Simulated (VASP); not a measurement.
# CsGeBr3 (R3m) in VASP: notebook

The runs below take CsGeBr3 through phonons, dielectric tensor, with LDA, PBEsol.

Everything below comes from runs of VASP 6.6.1. Logs are shortened: lines on timing, memory, paths and dates and some standing lists are left out, and cuts for length are marked.

## (1) The structure

Symmetry: R3m, No. 160, trigonal system. Conventional cell: a = 7.619 Å, b = 7.619 Å, c = 9.328 Å, α = 90.00°, β = 90.00°, γ = 120.00°. Cs (site symmetry 3m) has 12 Br at 3.81 Å as nearest neighbours. Around Ge (site symmetry 3m) lie 6 Br at 2.67 to 2.72 Å. Br (site symmetry m) is surrounded by 2 Ge at 2.67 to 2.72 Å.

The cell comes from a database or a generator and needn't be the stable form of this composition.

## (2) Phonons, LDA

Input file POSCAR:

```
CsGeBr3
1.0
    3.8094572121      2.1993911469      3.1094737434
   -3.8094572121      2.1993911469      3.1094737434
    0.0000000000     -4.3987822937      3.1094737434
  Cs              Ge              Br
     1     1     3
Direct
     0.0041583963407892    0.0041583963407892    0.0041583963407892
     0.5006215248897061    0.5006215248897061    0.5006215248897061
     0.0047833039583753    0.5042183874055688    0.5042183874055688
     0.5042183874055688    0.5042183874055688    0.0047833039583753
     0.5042183874055688    0.0047833039583753    0.5042183874055688
```

Input file INCAR.step1:

```
ALGO = Normal ; EDIFF = 1E-8
EDIFFG = -0.002 ; ENCUT = 600
IBRION = 2 ; ISIF = 3
ISMEAR = 0 ; KPAR = 2
LASPH = T ; LCHARG = F
LREAL = F ; LWAVE = F
NELM = 80 ; NSW = 40
PREC = Accurate ; SIGMA = 0.03
```

Input file INCAR.step2:

```
ALGO = Normal ; EDIFF = 1E-8
ENCUT = 600 ; IBRION = 6
ISIF = 2 ; ISMEAR = 0
KPAR = 2 ; LASPH = T
LCHARG = F ; LREAL = F
LWAVE = F ; NELM = 80
NFREE = 2 ; NSW = 1
POTIM = 0.015 ; PREC = Accurate
SIGMA = 0.03
```

Input file KPOINTS:

```
k-points
0
Gamma
  6 6 5
```

Potentials or basis: VASP PAW LDA potentials, release 64 (Cs_sv, Ge_d, Br).

The run is started by

```bash
$ cat potpaw_LDA.64/Cs_sv/POTCAR potpaw_LDA.64/Ge_d/POTCAR potpaw_LDA.64/Br/POTCAR > POTCAR
$ cp INCAR.step1 INCAR
$ mpirun -np 2 vasp_std > vasp.out
$ cp CONTCAR POSCAR
$ cp INCAR.step2 INCAR
$ mpirun -np 2 vasp_std > vasp.out
```

OUTCAR:

```text
EDIFF = 1E-8
   ENCUT = 600
   IBRION = 6
   ISIF = 2
   ISMEAR = 0
   LASPH = T
   LREAL = F
   NELM = 80
   NFREE = 2
   NSW = 1
   POTIM = 0.015
   PREC = Accurate

 ion  position               nearest neighbor table
   1  0.003  0.003  0.003-
   2  0.504  0.504  0.504-   4 2.69   3 2.69   5 2.69   4 2.70   5 2.70   3 2.70
   3  0.003  0.504  0.504-   2 2.69   2 2.70
   4  0.504  0.504  0.003-   2 2.69   2 2.70
   5  0.504  0.003  0.504-   2 2.69   2 2.70

  LATTYP: Found a trigonal (rhomboedric) cell.
 ALAT       =     5.3859876486
 COS(alpha) =     0.0001424828

  Lattice vectors:

 A1 = (   3.8081970595,   2.1986635975,   3.1100444518)
 A2 = (  -3.8081970595,   2.1986635975,   3.1100444518)
 A3 = (   0.0000000000,  -4.3973271948,   3.1100444518)

Analysis of symmetry for initial positions (statically):
=====================================================================
 Subroutine PRICEL returns:
 Original cell was already a primitive cell.

 Routine SETGRP: Setting up the symmetry group for a
 trigonal (rhombohedral) supercell.

 Subroutine GETGRP returns: Found  6 space group operations
 (whereof  6 operations were pure point group operations)
 out of a pool of 12 trial point group operations.

The static configuration has the point symmetry C_3v.

Analysis of symmetry for dynamics (positions and initial velocities):
=====================================================================
 Subroutine PRICEL returns:
 Original cell was already a primitive cell.

 Routine SETGRP: Setting up the symmetry group for a
 trigonal (rhombohedral) supercell.

 Subroutine GETGRP returns: Found  6 space group operations
 (whereof  6 operations were pure point group operations)
 out of a pool of 12 trial point group operations.

The dynamic configuration has the point symmetry C_3v.

 Subroutine INISYM returns: Found  6 space group operations
 (whereof  6 operations are pure point group operations),
 and found     1 'primitive' translations

----------------------------------------------------------------------------------------

                                     Primitive cell

  volume of cell :     156.2414

  direct lattice vectors                    reciprocal lattice vectors
     3.808197060  2.198663597  3.110044452     0.131295727  0.075803623  0.107179604
    -3.808197060  2.198663597  3.110044452    -0.131295727  0.075803623  0.107179604
     0.000000000 -4.397327195  3.110044452     0.000000000 -0.151607246  0.107179604

  length of vectors
     5.385987649  5.385987649  5.385987649     0.185666972  0.185666972  0.185666972

  position of ions in fractional coordinates (direct lattice)
     0.003364239  0.003364239  0.003364239
     0.504048826  0.504048826  0.504048826
     0.003352233  0.503617351  0.503617351
     0.503617351  0.503617351  0.003352233
     0.503617351  0.003352233  0.503617351

  ion indices of the primitive-cell ions
   primitive index   ion index
                 1           1
                 2           2
                 3           3
                 4           4
                 5           5

----------------------------------------------------------------------------------------

 KPOINTS: k-points

Automatic generation of k-mesh.
 Grid dimensions read from file:
 generate k-points for:    6    6    5

 Generating k-lattice:

  Cartesian coordinates                     Fractional coordinates (reciprocal lattice)
     0.021882621  0.012633937  0.017863267     0.166666667 -0.000000000  0.000000000
    -0.021882621  0.012633937  0.017863267    -0.000000000  0.166666667  0.000000000
     0.000000000 -0.030321449  0.021435921     0.000000000  0.000000000  0.200000000

  Length of vectors
     0.030944495  0.030944495  0.037133394

  Shift w.r.t. Gamma in fractional coordinates (k-lattice)
     0.000000000  0.000000000  0.000000000

 -----------------------------------------------------------------------------
|                                                                             |
|           W    W    AA    RRRRR   N    N  II  N    N   GGGG   !!!           |
|           W    W   A  A   R    R  NN   N  II  NN   N  G    G  !!!           |
[... 65 lines left out ...]
   LASPH  =      T    aspherical Exc in radial PAW
   ENCUT  =  600.0 eV  44.10 Ry    6.64 a.u.  10.76 10.76 10.76*2*pi/ulx,y,z
   NELM   =     80;   NELMIN=  2; NELMDL=  0     # of ELM steps
   EDIFF  = 0.1E-07   stopping-criterion for ELM
   LREAL  =      F    real-space projection
   EDIFFG = 0.1E-06   stopping-criterion for IOM
   NSW    =     97    number of steps for IOM
   IBRION =      6    ionic relax: 0-MD 1-quasi-New 2-CG
   NFREE  =      2    steps in history (QN), initial steepest desc. (CG)
   ISIF   =      2    stress and relaxation
   ISYM   =      2    0-nonsym 1-usesym 2-fastsym
   POTIM  = 0.0150    time-step for ionic-motion
   TEBEG  =    0.0;   TEEND  =   0.0 temperature during run
   PSTRESS=    0.0 pullay stress
   NELECT =      44.0000    total number of electrons
   NUPDOWN=      -1.0000    fix difference up-down
   EMIN   =  10.00;   EMAX   =-10.00  energy-range for DOS
   EFERMI =   0.00;   METHOD = LEGACY
   ISMEAR =     0;   SIGMA  =   0.03  broadening in eV -4-tet -1-fermi 0-gaus
   EFERMI_NEDOS =   21; number of points for ismear=-14 and -15
   IALGO  =     38    algorithm
   IMIX   =      4    mixing-type and parameters
     AMIX     =   0.40;   BMIX     =  1.00
     AMIX_MAG =   1.60;   BMIX_MAG =  1.00
  volume/ion in A,a.u.               =      31.25       210.87
  Fermi-wavevector in a.u.,A,eV,Ry     =   1.073067  2.027804 15.666753  1.151474
  Thomas-Fermi vector in A             =   2.208856
   LORBIT       =      0    0 simple, 1 ext, 2 COOP (PROOUT), +10 PAW based schemes
   GGA     = CA    functional components
   LHFCALC =     F    Hartree Fock is set to
   AEXX    =    0.0000 exact exchange contribution
   IVDW    =     0    specifies the selected vdW correction
   LEPSILON=     F    determine dielectric tensor
   LRPA    =     F    only Hartree local field effects (RPA)
 finite differences with symmetry
 non-spin polarized calculation
 Gauss-broadening in eV      SIGMA  =   0.03
  energy-cutoff  :      600.00
  volume of cell :      156.24
 maximum number of plane-waves:      5248
 NGX is ok and might be reduce to    48
   NGX = 21   NGY = 21   NGZ = 21

--------------------------------------- Ionic step        1  -------------------------------------------

 number of electron      44.0000011 magnetization

 Free energy of the ion-electron system (eV)
  ---------------------------------------------------
  ext. energy  EPLUGINS =         0.00000000
  ---------------------------------------------------
  free energy    TOTEN  =       -18.23870026 eV

  energy without entropy =      -18.23870026  energy(sigma->0) =      -18.23870026

------------------------ aborting loop because EDIFF is reached ----------------------------------------

  FORCE on cell =-STRESS in cart. coord.  units (eV):
  Direction    XX          YY          ZZ          XY          YZ          ZX
  --------------------------------------------------------------------------------------
  -------------------------------------------------------------------------------------
  Total        0.0040160      0.0040160      0.0000993      0.0000000      0.0000000      0.0000000
  in kB        0.0411818      0.0411818      0.0010185      0.0000000      0.0000000      0.0000000
  external PRESSURE =       0.0277940 kB  Pullay stress =       0.0000000 kB
[... 98 lines left out ...]
  FREE ENERGIE OF THE ION-ELECTRON SYSTEM (eV)
  ---------------------------------------------------
  free  energy   TOTEN  =       -18.2385229284 eV

  energy  without entropy=      -18.2385229284  energy(sigma->0) =      -18.23852293

[... ionic steps 4 to 10 ...]

--------------------------------------- Ionic step       11  -------------------------------------------

 number of electron      44.0000011 magnetization

------------------------ aborting loop because EDIFF is reached ----------------------------------------
[... 73 lines left out ...]
--------------------------------------- Ionic step       13  -------------------------------------------

 number of electron      44.0000010 magnetization

 Free energy of the ion-electron system (eV)
  ---------------------------------------------------
  ext. energy  EPLUGINS =         0.00000000
  ---------------------------------------------------
  free energy    TOTEN  =       -18.23858997 eV

  energy without entropy =      -18.23858997  energy(sigma->0) =      -18.23858997

 E-fermi :   2.4944     XC(G=0):  -8.9813

 val. band max:        2.3522976044   @ k =   0.5000   0.5000   0.4000
 cond. band min:       3.0590791347   @ k =   0.5000   0.5000   0.4000
 fundamental gap:      0.7067815303
 Fermi energy:         2.4943773916

 k-point     1 :       0.0000    0.0000    0.0000
  band No.  band energies     occupation
      1     -22.8440      2.00000
      2     -22.8400      2.00000
      3     -22.8237      2.00000
      4     -22.8237      2.00000
      5     -22.8206      2.00000
      6     -18.8938      2.00000
[... 685 lines left out ...]
     25       6.4534      0.00000
     26       6.5959      0.00000

 [... further k-points ...]

------------------------ aborting loop because EDIFF is reached ----------------------------------------

  FORCE on cell =-STRESS in cart. coord.  units (eV):
  Direction    XX          YY          ZZ          XY          YZ          ZX
  --------------------------------------------------------------------------------------
  -------------------------------------------------------------------------------------
  Total        0.0184384     -0.0148221     -0.0005067      0.0288044      0.0238991      0.0413945
  in kB        0.1890762     -0.1519932     -0.0051958      0.2953748      0.2450734      0.4244797
  external PRESSURE =       0.0106290 kB  Pullay stress =       0.0000000 kB
[... 20 lines left out ...]
  FREE ENERGIE OF THE ION-ELECTRON SYSTEM (eV)
  ---------------------------------------------------
  free  energy   TOTEN  =       -18.2385899745 eV

  energy  without entropy=      -18.2385899745  energy(sigma->0) =      -18.23858997

 INTERNAL STRAIN TENSORS FROM DISPLACED ATOMS
 ============================================

 INTERNAL STRAIN TENSOR FOR ION    1 for displacements in x,y,z  (eV/Angst):
          X           Y           Z          XY          YZ          ZX
  --------------------------------------------------------------------------------
  x    -0.00000     0.00000     0.00000     0.00360    -0.00000    -0.00875
  y     0.00360    -0.00360    -0.00000    -0.00000    -0.00875     0.00000
  z    -0.00183    -0.00183    -0.02429     0.00000    -0.00000     0.00000

 INTERNAL STRAIN TENSOR FOR ION    5 for displacements in x,y,z  (eV/Angst):
          X           Y           Z          XY          YZ          ZX
  --------------------------------------------------------------------------------
  x     0.07147     0.01892     0.02738    -0.02525     0.01184    -0.03070
  y    -0.02100    -0.03118    -0.01581     0.02627    -0.01702     0.01184
  z    -0.02962    -0.02318    -0.04597     0.00558    -0.01458     0.02526

 Eigenvectors and eigenvalues of the dynamical matrix
 ----------------------------------------------------

   1 f  =    2.382181 THz    14.967686 2PiTHz   79.461009 cm-1     9.851905 meV
             X         Y         Z           dx          dy          dz
      0.000000  0.000000  0.031389     0.106963   -0.000000    0.000000
      0.000000  0.000000  4.702843     0.208238   -0.000001    0.000000
     -1.905108 -1.099915  3.142970     0.095869    0.322495    0.502349
      0.000000  2.199829  3.142970    -0.462706   -0.000001    0.000002
      1.905108 -1.099915  3.142970     0.095872   -0.322493   -0.502351
[... 105 lines left out ...]
  15 f/i=    0.584060 THz     3.669757 2PiTHz   19.482145 cm-1     2.415477 meV
             X         Y         Z           dx          dy          dz
      0.000000  0.000000  0.031389     0.068189   -0.000006   -0.000000
      0.000000  0.000000  4.702843    -0.796819    0.000074   -0.000000
     -1.905108 -1.099915  3.142970     0.363453    0.085535    0.132734
      0.000000  2.199829  3.142970     0.215268   -0.000038    0.000014
      1.905108 -1.099915  3.142970     0.363469   -0.085584   -0.132748

 ELASTIC MODULI CONTR FROM IONIC RELAXATION (kBar)
 Direction    XX          YY          ZZ          XY          YZ          ZX
 --------------------------------------------------------------------------------
 XX          -0.5181     -0.4693     -0.7555     -0.0000     -0.0028     -0.0000
 YY          -0.4693     -0.5181     -0.7555     -0.0000      0.0028     -0.0000
 ZZ          -0.7555     -0.7555     -1.2153     -0.0000     -0.0000     -0.0000
 XY          -0.0000     -0.0000     -0.0000     -0.0244     -0.0000     -0.0028
 YZ          -0.0028      0.0028     -0.0000     -0.0000     -0.0051     -0.0000
 ZX          -0.0000     -0.0000     -0.0000     -0.0028     -0.0000     -0.0051
 --------------------------------------------------------------------------------
```

It took 36 min on 2 MPI ranks of Intel Xeon 6975P-C (Granite Rapids), shared host; peak memory 0.83 GiB.

What came out:

| Quantity | Value |
| --- | --- |
| Highest phonon frequency at Γ, LO-TO splitting left out | 79 cm⁻¹ |

Phonon frequencies in cm⁻¹ (negative: imaginary):
```csv
q point,frequencies
"(0.000, 0.000, 0.000)",-19 -19 -10 -4 -4 19 46 46 46 48 48 55 79 79 79
```

Caveat: some modes are imaginary. Spin-orbit coupling is left out, which matters for the levels of Cs.

(Continued in part 2 of 3.)
